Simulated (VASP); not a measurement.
# Settings for ScAl₃: band structure

ScAl₃, Pm-3m (no. 221), 4 atoms in the cell. PBEsol; PAW potentials Sc_sv, Al (PBE set). VASP 6.6.1.

Wanted: band energies at the path's corners within 0.02 eV.

What the run is for: bands; Accuracy asked: standard; Route: KPOINTS_OPT.

Band energies at the path's corners: counted from the Fermi level of the mesh, whose own shifts they hold.

POSCAR:
```
ScAl3
1.0
    4.0878065700      0.0000000000      0.0000000000
    0.0000000000      4.0878065700      0.0000000000
    0.0000000000      0.0000000000      4.0878065700
Sc Al
1 3
Direct
    0.0000000000      0.0000000000      0.0000000000
    0.5000000000      0.5000000000      0.0000000000
    0.0000000000      0.5000000000      0.5000000000
    0.5000000000      0.0000000000      0.5000000000
```

The series start from Plane-wave cutoff (eV): 280; Smearing width (eV): 0.03; k-point mesh: 7 × 7 × 7; Electronic threshold (eV): 1e-6; Bands in all (NBANDS): 27; Aspherical gradient terms in the spheres (LASPH): yes. Each series keeps the choices made before it, and each single choice may use up half of a tolerance.

## Plane-wave cutoff (eV)

| Plane-wave cutoff (eV) | Band energies at the path's corners, largest deviation (eV) | Time (s) |
|---|---|---|
| 190 | 0.015 | 9.3 |
| 240 | 0.006 | 13 |
| 280 | 0.003 | 13 |
| 310 | 0.001 | 14 |
| 380 | 0.000 | 28 |
| 480 (reference) | 0.000 | 40 |

Chosen: 240, the loosest value from which every tighter one stays within half of the tolerance.

Taking the looser value saves no time here.

## Smearing width (eV)

| Smearing width (eV) | Band energies at the path's corners, largest deviation (eV) | Time (s) |
|---|---|---|
| 0.15 | 0.100 | 13 |
| 0.1 | 0.081 | 13 |
| 0.07 | 0.061 | 13 |
| 0.05 | 0.042 | 12 |
| 0.03 | 0.017 | 13 |
| 0.02 (reference) | 0.000 | 13 |

Chosen: 0.02; the next looser run is off by more than half of the tolerance, so convergence isn't shown beyond this value.

Width and k mesh depend on each other, and this series ran on another mesh than the final one.

## k-point mesh

| k-point mesh | Band energies at the path's corners, largest deviation (eV) | Time (s) |
|---|---|---|
| 3 × 3 × 3 | 0.161 | 9.4 |
| 4 × 4 × 4 | 0.053 | 10 |
| 5 × 5 × 5 | 0.172 | 9.8 |
| 6 × 6 × 6 | 0.140 | 11 |
| 7 × 7 × 7 | 0.123 | 13 |
| 9 × 9 × 9 | 0.046 | 14 |
| 11 × 11 × 11 (reference) | 0.000 | 19 |

Chosen: 11 × 11 × 11; the next looser run is off by more than half of the tolerance, so convergence isn't shown beyond this value.

## Electronic threshold (eV)

| Electronic threshold (eV) | Band energies at the path's corners, largest deviation (eV) | Time (s) |
|---|---|---|
| 0.001 | 0.011 | 14 |
| 0.0001 | 0.003 | 16 |
| 1e-5 | 0.003 | 16 |
| 1e-6 | 0.000 | 19 |
| 1e-7 (reference) | 0.000 | 20 |

Chosen: 0.0001.

## Bands in all (NBANDS)

| Bands in all (NBANDS) | Band energies at the path's corners, largest deviation (eV) | Time (s) |
|---|---|---|
| 15 | 0.004 | 9.3 |
| 16 | 0.004 | 9.4 |
| 17 | 0.003 | 10 |
| 19 | 0.003 | 11 |
| 27 | 0.002 | 16 |
| 37 (reference) | 0.000 | 19 |

Chosen: 15.

## Aspherical gradient terms in the spheres (LASPH)

| Aspherical gradient terms in the spheres (LASPH) | Band energies at the path's corners, largest deviation (eV) | Time (s) |
|---|---|---|
| yes | 0.000 | 9.3 |
| no | 0.000 | 8.2 |

Chosen: yes; no other choice that stays within half of the tolerance saves 30 % of the time.

## All choices together

| Input | Band energies at the path's corners, largest deviation (eV) | Time (s) |
|---|---|---|
| the program's defaults (naive) | 0.049 | 4.1 |
| chosen settings | 0.006 | 9.3 |
| reference settings throughout | 0.000 | 85 |

The chosen settings stay within the tolerance of the reference run, but the reference itself isn't shown to be converged in: Smearing width (eV), k-point mesh.

## The input

INCAR:
```
SYSTEM = ScAl3
GGA      = PS             ! functional
ISMEAR   = -1             ! smearing method
SIGMA    = 0.02           ! smearing width, eV
LWAVE    = .False.        ! write WAVECAR
LCHARG   = .False.        ! write CHGCAR
NBANDS   = 15             ! bands
PREC     = Accurate       ! precision mode
LASPH    = .True.         ! aspherical terms in the spheres
LREAL    = .False.        ! projectors in reciprocal space
ALGO     = Normal         ! electronic algorithm
EDIFF    = 1E-4           ! SCF threshold, eV
NELM     = 120            ! most SCF steps
GGA_COMPAT= .False.      
ENCUT    = 240            ! plane-wave cutoff, eV
LMAXMIX  = 4              ! l up to which the mixer works
```

KPOINTS:
```
Automatic mesh
0
Gamma
  11 11 11
  0 0 0
```

KPOINTS_OPT:
```
path GXMGRX,MR
12
line-mode
reciprocal
 0.0000000000  0.0000000000  0.0000000000  G
 0.0000000000  0.5000000000  0.0000000000  X

 0.0000000000  0.5000000000  0.0000000000  X
 0.5000000000  0.5000000000  0.0000000000  M

 0.5000000000  0.5000000000  0.0000000000  M
 0.0000000000  0.0000000000  0.0000000000  G

 0.0000000000  0.0000000000  0.0000000000  G
 0.5000000000  0.5000000000  0.5000000000  R

 0.5000000000  0.5000000000  0.5000000000  R
 0.0000000000  0.5000000000  0.0000000000  X

 0.5000000000  0.5000000000  0.0000000000  M
 0.5000000000  0.5000000000  0.5000000000  R
```

Commands:
```
cat potpaw_PBE.64/Sc_sv/POTCAR potpaw_PBE.64/Al/POTCAR > POTCAR
mpirun -np 1 vasp_std > vasp.out
```

The chosen input took VASP 6.6.1 9.3 s on 1 core (Intel Xeon 6975P-C (Granite Rapids)), a shared host.

## An input that fails: fixed density asked without a density file (and a path of k points in place of the mesh)

VASP's message: ERROR: charge density could not be read from file CHGCAR for ICHARG>10.

Changes against the starting input:
```
- NELM = 120
+ NELM = 64
+ ICHARG = 11
```
